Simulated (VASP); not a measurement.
# Be5Pd (F-43m) in VASP: notebook

One crystal, Be5Pd, is run at these levels: r2SCAN; tasks: single point, relaxation of cell and atoms.

All numbers are computed with VASP 6.6.1; they aren't measurements. Logs are shortened: lines on timing, memory, paths and dates and some standing lists are left out, and cuts for length are marked.

## (1) The structure

The structure is cubic, space group F-43m (No. 216). Conventional cell: a = 5.975 Å, b = 5.975 Å, c = 5.975 Å, α = 90.00°, β = 90.00°, γ = 90.00°. Be (site symmetry -43m) has 12 Be at 2.48 Å and 4 Pd at 2.59 Å as nearest neighbours. Be (site symmetry 3m) has 6 Be at 2.11 to 2.12 Å as nearest neighbours. Around Pd (site symmetry -43m) lie 16 Be at 2.48 to 2.59 Å.

The cell comes from a database or a generator and needn't be the stable form of this composition.

## (2) Single point, r2SCAN

The input, POSCAR:

```
Be5Pd
1.0
    0.0000000000      2.9874703615      2.9874703615
    2.9874703615      0.0000000000      2.9874703615
    2.9874703615      2.9874703615      0.0000000000
Be Pd
5 1
Direct
    0.2500000000      0.2500000000      0.2500000000
    0.6247471724      0.6247471724      0.6247471724
    0.1257584827      0.6247471724      0.6247471724
    0.6247471724      0.1257584827      0.6247471724
    0.6247471724      0.6247471724      0.1257584827
    0.0000000000      0.0000000000      0.0000000000
```

The input, INCAR.step1:

```
SYSTEM = Be5Pd
PREC = Accurate
ENCUT = 520
ISMEAR = 0
SIGMA = 0.1
LREAL = .False.
LASPH = .True.
NELM = 100
NBANDS = 19
GGA = PE
ALGO = Normal
EDIFF = 1E-4
LWAVE = .True.
LCHARG = .False.
```

The input, INCAR.step2:

```
SYSTEM = Be5Pd
PREC = Accurate
ENCUT = 520
EDIFF = 1E-6
ISMEAR = 0
SIGMA = 0.1
LREAL = .False.
LASPH = .True.
NELM = 100
ALGO = Normal
ISIF = 2
LWAVE = .False.
LCHARG = .True.
METAGGA = R2SCAN
LMIXTAU = .True.
LELF = .True.
LVHAR = .True.
NBANDS = 19
ISTART = 1
```

The input, KPOINTS:

```
Automatic mesh
0
Gamma
  12 12 12
  0 0 0
```

Potentials or basis: VASP PAW PBE potentials, release 64 (Be, Pd).

On the command line:

```bash
$ cat potpaw_PBE.64/Be/POTCAR potpaw_PBE.64/Pd/POTCAR > POTCAR
$ cp INCAR.step1 INCAR
$ mpirun -np 1 vasp_std > vasp.out
$ cp INCAR.step2 INCAR
$ mpirun -np 1 vasp_std > vasp.out
```

OUTCAR:

```text
SYSTEM = Be5Pd
   PREC = Accurate
   ENCUT = 520
   EDIFF = 1E-6
   ISMEAR = 0
   LREAL = .False.
   LASPH = .True.
   NELM = 100
   ISIF = 2
   METAGGA = R2SCAN
   ISTART = 1

 ion  position               nearest neighbor table
   1  0.250  0.250  0.250-   6 2.59   6 2.59   6 2.59   6 2.59
   2  0.625  0.625  0.625-   3 2.11   4 2.11   5 2.11   3 2.12   4 2.12   5 2.12   6 2.48   6 2.48
                             6 2.48
   3  0.126  0.625  0.625-   2 2.11   4 2.11   5 2.11   4 2.12   5 2.12   2 2.12   6 2.48   6 2.48
                             6 2.48
   4  0.625  0.126  0.625-   2 2.11   3 2.11   5 2.11   3 2.12   5 2.12   2 2.12   6 2.48   6 2.48
                             6 2.48
   5  0.625  0.625  0.126-   2 2.11   3 2.11   4 2.11   4 2.12   3 2.12   2 2.12   6 2.48   6 2.48
                             6 2.48
   6  0.000  0.000  0.000-   4 2.48   5 2.48   3 2.48   5 2.48   3 2.48   4 2.48   2 2.48   2 2.48
                             2 2.48   5 2.48   4 2.48   3 2.48   1 2.59   1 2.59   1 2.59   1 2.59

  LATTYP: Found a face centered cubic cell.
 ALAT       =     5.9749407230

  Lattice vectors:

 A1 = (   0.0000000000,   2.9874703615,   2.9874703615)
 A2 = (   2.9874703615,   0.0000000000,   2.9874703615)
 A3 = (   2.9874703615,   2.9874703615,   0.0000000000)

Analysis of symmetry for initial positions (statically):
=====================================================================
 Subroutine PRICEL returns:
 Original cell was already a primitive cell.

 Routine SETGRP: Setting up the symmetry group for a
 face centered cubic supercell.

 Subroutine GETGRP returns: Found 24 space group operations
 (whereof 24 operations were pure point group operations)
 out of a pool of 48 trial point group operations.

The static configuration has the point symmetry T_d .

Analysis of symmetry for dynamics (positions and initial velocities):
=====================================================================
 Subroutine PRICEL returns:
 Original cell was already a primitive cell.

 Routine SETGRP: Setting up the symmetry group for a
 face centered cubic supercell.

 Subroutine GETGRP returns: Found 24 space group operations
 (whereof 24 operations were pure point group operations)
 out of a pool of 48 trial point group operations.

The dynamic configuration has the point symmetry T_d .

 Subroutine INISYM returns: Found 24 space group operations
 (whereof 24 operations are pure point group operations),
 and found     1 'primitive' translations

----------------------------------------------------------------------------------------

                                     Primitive cell

  volume of cell :      53.3262

  direct lattice vectors                    reciprocal lattice vectors
     0.000000000  2.987470361  2.987470361    -0.167365677  0.167365677  0.167365677
     2.987470361  0.000000000  2.987470361     0.167365677 -0.167365677  0.167365677
     2.987470361  2.987470361  0.000000000     0.167365677  0.167365677 -0.167365677

  length of vectors
     4.224921102  4.224921102  4.224921102     0.289885856  0.289885856  0.289885856

  position of ions in fractional coordinates (direct lattice)
     0.250000000  0.250000000  0.250000000
     0.624747172  0.624747172  0.624747172
     0.125758483  0.624747172  0.624747172
     0.624747172  0.125758483  0.624747172
     0.624747172  0.624747172  0.125758483
     0.000000000  0.000000000  0.000000000

  ion indices of the primitive-cell ions
   primitive index   ion index
                 1           1
                 2           2
                 3           3
                 4           4
                 5           5
                 6           6

----------------------------------------------------------------------------------------

 KPOINTS: Automatic mesh

Automatic generation of k-mesh.
 Grid dimensions read from file:
 generate k-points for:   12   12   12

 Generating k-lattice:

  Cartesian coordinates                     Fractional coordinates (reciprocal lattice)
    -0.013947140  0.013947140  0.013947140     0.083333333  0.000000000  0.000000000
     0.013947140 -0.013947140  0.013947140     0.000000000  0.083333333  0.000000000
     0.013947140  0.013947140 -0.013947140     0.000000000  0.000000000  0.083333333

  Length of vectors
     0.024157155  0.024157155  0.024157155

  Shift w.r.t. Gamma in fractional coordinates (k-lattice)
     0.000000000  0.000000000  0.000000000

 Subroutine IBZKPT returns following result:
 ===========================================

 Found     72 irreducible k-points:

 Following reciprocal coordinates:
            Coordinates               Weight
  0.000000  0.000000  0.000000      1.000000
  0.083333  0.000000  0.000000      8.000000
  0.166667  0.000000  0.000000      8.000000
  0.250000  0.000000  0.000000      8.000000
  0.333333  0.000000  0.000000      8.000000
  0.416667  0.000000  0.000000      8.000000
[... 16 lines left out ...]
  0.500000  0.166667  0.000000     24.000000
 -0.416667  0.166667  0.000000     24.000000
 [... further k-points ...]
   k-points           NKPTS =     72   k-points in BZ     NKDIM =     72   number of bands    NBANDS=     19
   number of dos      NEDOS =    301   number of ions     NIONS =      6
   total plane-waves  NPLWV =  32768
   dimension x,y,z NGX =    32 NGY =   32 NGZ =   32
   dimension x,y,z NGXF=    64 NGYF=   64 NGZF=   64
   ions per type =               5   1
   NGX,Y,Z   is equivalent  to a cutoff of  12.59, 12.59, 12.59 a.u.
   NGXF,Y,Z  is equivalent  to a cutoff of  25.18, 25.18, 25.18 a.u.
 SYSTEM =  Be5Pd
   PREC   = accura    normal or accurate (medium, high low for compatibility)
   ISTART =      1    job   : 0-new  1-cont  2-samecut
   ICHARG =      0    charge: 1-file 2-atom 10-const
   ISPIN  =      1    spin polarized calculation?
   LNONCOLLINEAR =      F non collinear calculations
   LSORBIT =      F    spin-orbit coupling
   LASPH  =      T    aspherical Exc in radial PAW
   ENCUT  =  520.0 eV  38.22 Ry    6.18 a.u.   7.86  7.86  7.86*2*pi/ulx,y,z
   NELM   =    100;   NELMIN=  2; NELMDL=  0     # of ELM steps
   EDIFF  = 0.1E-05   stopping-criterion for ELM
   LREAL  =      F    real-space projection
   EDIFFG = 0.1E-04   stopping-criterion for IOM
   NSW    =      0    number of steps for IOM
   IBRION =     -1    ionic relax: 0-MD 1-quasi-New 2-CG
   NFREE  =      0    steps in history (QN), initial steepest desc. (CG)
   ISIF   =      2    stress and relaxation
   ISYM   =      2    0-nonsym 1-usesym 2-fastsym
   POTIM  = 0.5000    time-step for ionic-motion
   TEBEG  =    0.0;   TEEND  =   0.0 temperature during run
   PSTRESS=    0.0 pullay stress
   NELECT =      20.0000    total number of electrons
   NUPDOWN=      -1.0000    fix difference up-down
   EMIN   =  10.00;   EMAX   =-10.00  energy-range for DOS
   EFERMI =   0.00;   METHOD = LEGACY
   ISMEAR =     0;   SIGMA  =   0.10  broadening in eV -4-tet -1-fermi 0-gaus
   EFERMI_NEDOS =   21; number of points for ismear=-14 and -15
   IALGO  =     38    algorithm
   IMIX   =      4    mixing-type and parameters
     AMIX     =   0.40;   BMIX     =  1.00
     AMIX_MAG =   1.60;   BMIX_MAG =  1.00
  volume/ion in A,a.u.               =       8.89        59.98
  Fermi-wavevector in a.u.,A,eV,Ry     =   1.180605  2.231020 18.964178  1.393828
  Thomas-Fermi vector in A             =   2.316894
   LORBIT       =      0    0 simple, 1 ext, 2 COOP (PROOUT), +10 PAW based schemes
   METAGGA = R2SCAN    functional components
   LHFCALC =     F    Hartree Fock is set to
   AEXX    =    0.0000 exact exchange contribution
   IVDW    =     0    specifies the selected vdW correction
   LEPSILON=     F    determine dielectric tensor
   LRPA    =     F    only Hartree local field effects (RPA)
 non-spin polarized calculation
 Gauss-broadening in eV      SIGMA  =   0.10
  energy-cutoff  :      520.00
  volume of cell :       53.33
 maximum number of plane-waves:      1459
   NGX = 15   NGY = 15   NGZ = 15

 number of electron      19.9999996 magnetization

 Free energy of the ion-electron system (eV)
  ---------------------------------------------------
  ext. energy  EPLUGINS =         0.00000000
  ---------------------------------------------------
  free energy    TOTEN  =       -46.58153346 eV

  energy without entropy =      -46.57795822  energy(sigma->0) =      -46.57974584

 E-fermi :   7.9820     XC(G=0): -12.2471

 val. band max:        7.9723728247   @ k =   0.5000   0.4167   0.0833
 cond. band min:       8.0160791422   @ k =   0.4167   0.3333   0.0000
 fundamental gap:      0.0437063175
 Fermi energy:         7.9820360261

 k-point     1 :       0.0000    0.0000    0.0000
  band No.  band energies     occupation
      1      -3.2090      2.00000
      2       2.2954      2.00000
      3       2.2954      2.00000
      4       2.2954      2.00000
      5       3.0332      2.00000
      6       3.0332      2.00000
[... 11 lines left out ...]
     18      14.4618      0.00000
     19      14.4618      0.00000

 k-point     2 :       0.0833    0.0000    0.0000
  band No.  band energies     occupation
      1      -3.1307      2.00000
      2       2.1991      2.00000
      3       2.3185      2.00000
      4       2.3185      2.00000
      5       3.0362      2.00000
      6       3.0362      2.00000
[... 11 lines left out ...]
     18      14.9396      0.00000
     19      14.9396      0.00000

 k-point     3 :       0.1667    0.0000    0.0000
  band No.  band energies     occupation
      1      -2.8973      2.00000
      2       1.9229      2.00000
      3       2.3702      2.00000
      4       2.3702      2.00000
      5       3.0654      2.00000
      6       3.0654      2.00000
[... 11 lines left out ...]
     18      15.9448      0.00000
     19      15.9448      0.00000

 k-point     4 :       0.2500    0.0000    0.0000
  band No.  band energies     occupation
      1      -2.5150      2.00000
      2       1.4826      2.00000
      3       2.4076      2.00000
      4       2.4076      2.00000
      5       3.1658      2.00000
      6       3.1658      2.00000
[... 407 lines left out ...]
     18      17.4391      0.00000
     19      18.7180      0.00000

 k-point    23 :       0.5000    0.1667    0.0000
  band No.  band energies     occupation
      1      -0.8840      2.00000
      2       0.1212      2.00000
      3       1.9189      2.00000
      4       2.5499      2.00000
      5       3.2769      2.00000
      6       3.6514      2.00000
[... 11 lines left out ...]
     18      17.6339      0.00000
     19      19.1907      0.00000

 k-point    24 :      -0.4167    0.1667    0.0000
  band No.  band energies     occupation
      1      -0.6568      2.00000
      2      -0.1083      2.00000
      3       1.8681      2.00000
      4       2.5304      2.00000
      5       3.3707      2.00000
      6       3.5402      2.00000
[... 11 lines left out ...]
     18      17.9509      0.00000
     19      19.1600      0.00000

 [... further k-points ...]
[... 5 lines left out ...]
  --------------------------------------------------------------------------------------
  -------------------------------------------------------------------------------------
  Total        0.0699047      0.0699047      0.0699047      0.0000000      0.0000000      0.0000000
  in kB        2.1002759      2.1002759      2.1002759      0.0000000      0.0000000      0.0000000
  external PRESSURE =       2.1002759 kB  Pullay stress =       0.0000000 kB

 VOLUME and BASIS-vectors are now :
 -----------------------------------------------------------------------------
  energy-cutoff  :      520.00
  volume of cell :       53.33
      direct lattice vectors                 reciprocal lattice vectors
     0.000000000  2.987470361  2.987470361    -0.167365677  0.167365677  0.167365677
     2.987470361  0.000000000  2.987470361     0.167365677 -0.167365677  0.167365677
     2.987470361  2.987470361  0.000000000     0.167365677  0.167365677 -0.167365677

 POSITION                                       TOTAL-FORCE (eV/Angst)
 -----------------------------------------------------------------------------------
      1.49374      1.49374      1.49374         0.000000      0.000000      0.000000
      3.73283      3.73283      3.73283         0.011045      0.011045      0.011045
      3.73283      2.24211      2.24211         0.011045     -0.011045     -0.011045
      2.24211      3.73283      2.24211        -0.011045      0.011045     -0.011045
      2.24211      2.24211      3.73283        -0.011045     -0.011045      0.011045
      0.00000      0.00000      0.00000         0.000000      0.000000      0.000000
 -----------------------------------------------------------------------------------
    total drift:                               -0.000000     -0.000000     -0.000000

  FREE ENERGIE OF THE ION-ELECTRON SYSTEM (eV)
  ---------------------------------------------------
  free  energy   TOTEN  =       -46.5815334636 eV

  energy  without entropy=      -46.5779582224  energy(sigma->0) =      -46.57974584
```

Wall time 3.1 min (1 thread of Intel Xeon Platinum 8259CL at 2.50GHz (Skylake/Cascade Lake), shared host); peak memory 0.23 GiB.

Results:

```yaml
Free_energy: -46.5815 eV
Pressure: 0.2 GPa
Largest_force: 0.019 eV/Å
Band_gap_on_the_k_mesh: none (metal or under the smearing width)
```

Forces on the atoms (eV/Å):
```
Be   0.000  0.000  0.000
Be   0.011  0.011  0.011
Be   0.011 -0.011 -0.011
Be  -0.011  0.011 -0.011
Be  -0.011 -0.011  0.011
Pd   0.000  0.000  0.000
```

Caveat: the PAW data sets were made with another functional, which shifts forces and pressure a little.

[end of part 1 of 2]
